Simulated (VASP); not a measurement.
# Cs2KYF6 (Fm-3m) in VASP: notebook

The runs below take Cs2KYF6 through single point, with PBEsol, PBEsol+D3(BJ).

Program: VASP 6.6.1. These are calculated values, not measurements. Logs are shortened: lines on timing, memory, paths and dates and some standing lists are left out, and cuts for length are marked.

## 1. The cell of the first run

Symmetry: Fm-3m, No. 225, cubic system. Conventional cell: a = 9.526 Å, b = 9.526 Å, c = 9.526 Å, α = 90.00°, β = 90.00°, γ = 90.00°. F (site symmetry 4mm) has 1 Y at 2.14 Å and 1 K at 2.62 Å within 2.8 Å. Within 3.5 Å of K (site symmetry m-3m) lie 6 F at 2.62 Å. Within 2.8 Å of Y (site symmetry m-3m) lie 6 F at 2.14 Å. Within 4.4 Å of Cs (site symmetry -43m) lie 12 F at 3.38 Å and 4 K at 4.12 Å and 4 Y at 4.12 Å.

## 2. Single point, PBEsol

File INCAR:

```
ALGO     = Normal         # electronic algorithm
EDIFF    = 1E-6           # SCF threshold, eV
ENCUT    = 520            # plane-wave cutoff, eV
GGA      = PS             # functional
ISIF     = 2              # what is computed and relaxed
ISMEAR   = 0              # smearing method
LASPH    = True           # aspherical terms in the spheres
LCHARG   = False          # write CHGCAR
LREAL    = False          # projectors in reciprocal space
LWAVE    = False          # write WAVECAR
NBANDS   = 51             # bands
NELM     = 60             # most SCF steps
PREC     = Accurate       # precision mode
SIGMA    = 0.0624         # smearing width, eV
```

File KPOINTS:

```
k-points
0
Gamma
  4 4 4
```

File POSCAR:

```
Cs2KYF6
1.0
    0.0000000000      4.7630490000      4.7630490000
    4.7630490000      0.0000000000      4.7630490000
    4.7630490000      4.7630490000      0.0000000000
F K Y Cs
6 1 1 2
Direct
    0.7750000000      0.2250000000      0.2250000000
    0.2250000000      0.7750000000      0.2250000000
    0.2250000000      0.7750000000      0.7750000000
    0.7750000000      0.2250000000      0.7750000000
    0.2250000000      0.2250000000      0.7750000000
    0.7750000000      0.7750000000      0.2250000000
    0.5000000000      0.5000000000      0.5000000000
    0.0000000000      0.0000000000      0.0000000000
    0.2500000000      0.2500000000      0.2500000000
    0.7500000000      0.7500000000      0.7500000000
```

Potentials or basis: VASP PAW PBE potentials, release 64 (F, K_sv, Y_sv, Cs_sv).

The run is started by

```sh
$ cat potpaw_PBE.64/F/POTCAR potpaw_PBE.64/K_sv/POTCAR potpaw_PBE.64/Y_sv/POTCAR potpaw_PBE.64/Cs_sv/POTCAR > POTCAR
$ mpirun -np 1 vasp_std > vasp.out
```

OUTCAR:

```text
EDIFF = 1E-6
   ENCUT = 520
   GGA = PS
   ISIF = 2
   ISMEAR = 0
   LASPH = True
   LREAL = False
   NELM = 60
   PREC = Accurate

 ion  position               nearest neighbor table
   1  0.775  0.225  0.225-   8 2.14   7 2.62
   2  0.225  0.775  0.225-   8 2.14   7 2.62
   3  0.225  0.775  0.775-   8 2.14   7 2.62
   4  0.775  0.225  0.775-   8 2.14   7 2.62
   5  0.225  0.225  0.775-   8 2.14   7 2.62
   6  0.775  0.775  0.225-   8 2.14   7 2.62
   7  0.500  0.500  0.500-   1 2.62   2 2.62   3 2.62   4 2.62   5 2.62   6 2.62
   8  0.000  0.000  0.000-   1 2.14   2 2.14   3 2.14   4 2.14   5 2.14   6 2.14
   9  0.250  0.250  0.250-
  10  0.750  0.750  0.750-

  LATTYP: Found a face centered cubic cell.
 ALAT       =     9.5260980000

  Lattice vectors:

 A1 = (   0.0000000000,   4.7630490000,   4.7630490000)
 A2 = (   4.7630490000,   0.0000000000,   4.7630490000)
 A3 = (   4.7630490000,   4.7630490000,   0.0000000000)

Analysis of symmetry for initial positions (statically):
=====================================================================
 Subroutine PRICEL returns:
 Original cell was already a primitive cell.

 Routine SETGRP: Setting up the symmetry group for a
 face centered cubic supercell.

 Subroutine GETGRP returns: Found 48 space group operations
 (whereof 48 operations were pure point group operations)
 out of a pool of 48 trial point group operations.

The static configuration has the point symmetry O_h .

Analysis of symmetry for dynamics (positions and initial velocities):
=====================================================================
 Subroutine PRICEL returns:
 Original cell was already a primitive cell.

 Routine SETGRP: Setting up the symmetry group for a
 face centered cubic supercell.

 Subroutine GETGRP returns: Found 48 space group operations
 (whereof 48 operations were pure point group operations)
 out of a pool of 48 trial point group operations.

The dynamic configuration has the point symmetry O_h .

 Subroutine INISYM returns: Found 48 space group operations
 (whereof 48 operations are pure point group operations),
 and found     1 'primitive' translations

----------------------------------------------------------------------------------------

                                     Primitive cell

[... 95 lines left out ...]
   ISIF   =      2    stress and relaxation
   ISYM   =      2    0-nonsym 1-usesym 2-fastsym
   POTIM  = 0.5000    time-step for ionic-motion
   TEBEG  =    0.0;   TEEND  =   0.0 temperature during run
   PSTRESS=    0.0 pullay stress
   NELECT =      80.0000    total number of electrons
   NUPDOWN=      -1.0000    fix difference up-down
   EMIN   =  10.00;   EMAX   =-10.00  energy-range for DOS
   EFERMI =   0.00;   METHOD = LEGACY
   ISMEAR =     0;   SIGMA  =   0.06  broadening in eV -4-tet -1-fermi 0-gaus
   EFERMI_NEDOS =   21; number of points for ismear=-14 and -15
   IALGO  =     38    algorithm
   IMIX   =      4    mixing-type and parameters
     AMIX     =   0.40;   BMIX     =  1.00
     AMIX_MAG =   1.60;   BMIX_MAG =  1.00
  volume/ion in A,a.u.               =      21.61       145.84
  Fermi-wavevector in a.u.,A,eV,Ry     =   1.175465  2.221307 18.799421  1.381718
  Thomas-Fermi vector in A             =   2.311845
   LORBIT       =      0    0 simple, 1 ext, 2 COOP (PROOUT), +10 PAW based schemes
   GGA     = PS    functional components
   LHFCALC =     F    Hartree Fock is set to
   AEXX    =    0.0000 exact exchange contribution
   IVDW    =     0    specifies the selected vdW correction
   LEPSILON=     F    determine dielectric tensor
   LRPA    =     F    only Hartree local field effects (RPA)
 non-spin polarized calculation
 Gauss-broadening in eV      SIGMA  =   0.06
  energy-cutoff  :      520.00
  volume of cell :      216.12
 maximum number of plane-waves:      5855
   NGX = 25   NGY = 25   NGZ = 25

 number of electron      80.0000011 magnetization

 Free energy of the ion-electron system (eV)
  ---------------------------------------------------
  ext. energy  EPLUGINS =         0.00000000
  ---------------------------------------------------
  free energy    TOTEN  =       -54.97373200 eV

  energy without entropy =      -54.97373200  energy(sigma->0) =      -54.97373200

 E-fermi :  -2.3344     XC(G=0):  -8.5948

 val. band max:       -2.6597669940   @ k =   0.0000   0.0000   0.0000
 cond. band min:       3.7678920650   @ k =   0.0000   0.0000   0.0000
 fundamental gap:      6.4276590590
 Fermi energy:        -2.3343746910

 k-point     1 :       0.0000    0.0000    0.0000
  band No.  band energies     occupation
      1     -40.1036      2.00000
      2     -27.8928      2.00000
      3     -22.5320      2.00000
      4     -22.5320      2.00000
      5     -22.5320      2.00000
      6     -21.6708      2.00000
[... 421 lines left out ...]
     50       7.1181      0.00000
     51       7.5844      0.00000

------------------------ aborting loop because EDIFF is reached ----------------------------------------

  FORCE on cell =-STRESS in cart. coord.  units (eV):
  Direction    XX          YY          ZZ          XY          YZ          ZX
  --------------------------------------------------------------------------------------
  -------------------------------------------------------------------------------------
  Total       -0.5048390     -0.5048390     -0.5048390      0.0000000      0.0000000      0.0000000
  in kB       -3.7426424     -3.7426424     -3.7426424      0.0000000      0.0000000      0.0000000
  external PRESSURE =      -3.7426424 kB  Pullay stress =       0.0000000 kB

 VOLUME and BASIS-vectors are now :
 -----------------------------------------------------------------------------
  energy-cutoff  :      520.00
  volume of cell :      216.12
      direct lattice vectors                 reciprocal lattice vectors
     0.000000000  4.763049000  4.763049000    -0.104974776  0.104974776  0.104974776
     4.763049000  0.000000000  4.763049000     0.104974776 -0.104974776  0.104974776
     4.763049000  4.763049000  0.000000000     0.104974776  0.104974776 -0.104974776

 POSITION                                       TOTAL-FORCE (eV/Angst)
 -----------------------------------------------------------------------------------
      2.14337      4.76305      4.76305         0.400104     -0.000000      0.000000
      4.76305      2.14337      4.76305        -0.000000      0.400104      0.000000
      7.38273      4.76305      4.76305        -0.400104     -0.000000      0.000000
      4.76305      7.38273      4.76305        -0.000000     -0.400104      0.000000
      4.76305      4.76305      2.14337        -0.000000     -0.000000      0.400104
      4.76305      4.76305      7.38273        -0.000000     -0.000000     -0.400104
      4.76305      4.76305      4.76305        -0.000000     -0.000000      0.000000
      0.00000      0.00000      0.00000        -0.000000     -0.000000      0.000000
      2.38152      2.38152      2.38152        -0.000000     -0.000000      0.000000
      7.14457      7.14457      7.14457        -0.000000     -0.000000      0.000000
 -----------------------------------------------------------------------------------
    total drift:                               -0.000000      0.000000      0.000000

  FREE ENERGIE OF THE ION-ELECTRON SYSTEM (eV)
  ---------------------------------------------------
  free  energy   TOTEN  =       -54.9737319995 eV

  energy  without entropy=      -54.9737319995  energy(sigma->0) =      -54.97373200
```

OSZICAR:

```text
N       E                     dE             d eps       ncg     rms          rms(c)
DAV:   1     0.638174821127E+03    0.63817E+03   -0.40716E+04   816   0.146E+03
DAV:   2    -0.116500621947E+02   -0.64982E+03   -0.63313E+03  1046   0.357E+02
DAV:   3    -0.589487408443E+02   -0.47299E+02   -0.47093E+02   984   0.978E+01
DAV:   4    -0.614010543112E+02   -0.24523E+01   -0.24486E+01  1320   0.154E+01
DAV:   5    -0.614269053357E+02   -0.25851E-01   -0.25845E-01  1045   0.176E+00    0.423E+01
DAV:   6    -0.549766251498E+02    0.64503E+01   -0.24438E+01   946   0.293E+01    0.352E+01
DAV:   7    -0.550445269937E+02   -0.67902E-01   -0.44913E+00  1056   0.761E+00    0.203E+01
DAV:   8    -0.550153918307E+02    0.29135E-01   -0.81798E-01   960   0.484E+00    0.237E+00
DAV:   9    -0.549705170901E+02    0.44875E-01   -0.31170E-01  1000   0.259E+00    0.401E-01
DAV:  10    -0.549725807840E+02   -0.20637E-02   -0.17907E-02  1101   0.671E-01    0.201E-01
DAV:  11    -0.549736634213E+02   -0.10826E-02   -0.29000E-03  1088   0.304E-01    0.132E-01
DAV:  12    -0.549737273048E+02   -0.63883E-04   -0.55364E-04   984   0.110E-01    0.258E-02
DAV:  13    -0.549737323364E+02   -0.50316E-05   -0.40926E-05  1005   0.306E-02    0.251E-02
DAV:  14    -0.549737322620E+02    0.74398E-07   -0.33535E-05   944   0.317E-02    0.915E-03
DAV:  15    -0.549737319995E+02    0.26249E-06   -0.31820E-06   938   0.836E-03
   1 F= -.54973732E+02 E0= -.54973732E+02  d E =-.561782E-14
```

Wall time 4.6 min (1 thread of Intel Xeon 8259CL, shared host); peak memory 0.41 GiB.

What came out:

```
Free energy            : -54.9737 eV
Pressure               : -0.4 GPa
Largest force          : 0.400 eV/Å
Band gap on the k mesh : 6.43 eV
```

Forces in eV/Å, atoms in the order of the input:
```
F    0.400  0.000  0.000
F    0.000  0.400  0.000
F   -0.400  0.000  0.000
F    0.000 -0.400  0.000
F    0.000  0.000  0.400
F    0.000  0.000 -0.400
K    0.000  0.000  0.000
Y    0.000  0.000  0.000
Cs   0.000  0.000  0.000
Cs   0.000  0.000  0.000
```

Caveat: the PAW data sets were made with another functional, which shifts forces and pressure a little; spin-orbit coupling is left out, which moves the levels of the heavy elements. A hybrid or GW would open this gap; PBEsol tends to underestimate it.

## 3. Single point, PBEsol+D3(BJ)

File INCAR:

```
  ALGO = Normal
  EDIFF = 1E-7
  ENCUT = 520
  GGA = PS
  ISIF = 2
  ISMEAR = 0
  IVDW = 12
  LASPH = T
  LCHARG = T
  LELF = T
  LREAL = F
  LVHAR = T
  LWAVE = F
  NBANDS = 51
  NELM = 80
  PREC = Accurate
  SIGMA = 0.0624
```

KPOINTS is that of step 2.

POSCAR is that of step 2.

Potentials or basis: VASP PAW PBE potentials, release 64 (F, K_sv, Y_sv, Cs_sv).

The run is started by

```sh
$ cat potpaw_PBE.64/F/POTCAR potpaw_PBE.64/K_sv/POTCAR potpaw_PBE.64/Y_sv/POTCAR potpaw_PBE.64/Cs_sv/POTCAR > POTCAR
$ mpirun -np 1 vasp_std > vasp.out
```

Run time: 4.9 min. Hardware: 1 thread of Intel Xeon 8259CL, shared host; peak memory 0.42 GiB.

The run converged. Its results:

```yaml
Free_energy: -56.2888 eV
Pressure: -1.4 GPa
Largest_force: 0.401 eV/Å
Band_gap_on_the_k_mesh: 6.43 eV
Dispersion_energy_per_atom: -0.132 eV
```

Forces on the atoms (eV/Å):
```
F    0.401  0.000  0.000
F    0.000  0.401  0.000
F   -0.401  0.000  0.000
F    0.000 -0.401  0.000
F    0.000  0.000  0.401
F    0.000  0.000 -0.401
K    0.000  0.000  0.000
Y    0.000  0.000  0.000
Cs   0.000  0.000  0.000
Cs   0.000  0.000  0.000
```

Levels at points of the mesh, in eV from the valence-band top:
| k point | band 38 | band 39 | band 40 | band 41 | band 42 | band 43 |
| --- | --- | --- | --- | --- | --- | --- |
| (0.00, 0.00, 0.00) | 0.00 | 0.00 | 0.00 | 6.43 | 7.89 | 7.89 |
| (0.50, 0.00, 0.00) | -0.08 | -0.08 | -0.07 | 8.21 | 8.22 | 8.57 |
| (0.50, 0.50, 0.00) | -0.12 | -0.12 | -0.01 | 8.01 | 8.26 | 8.63 |

Caveat: the PAW data sets were made with another functional, which shifts forces and pressure a little; spin-orbit coupling is left out, which moves the levels of the heavy elements. Expect the measured gap to be larger: semilocal functionals such as PBEsol lack the derivative discontinuity.
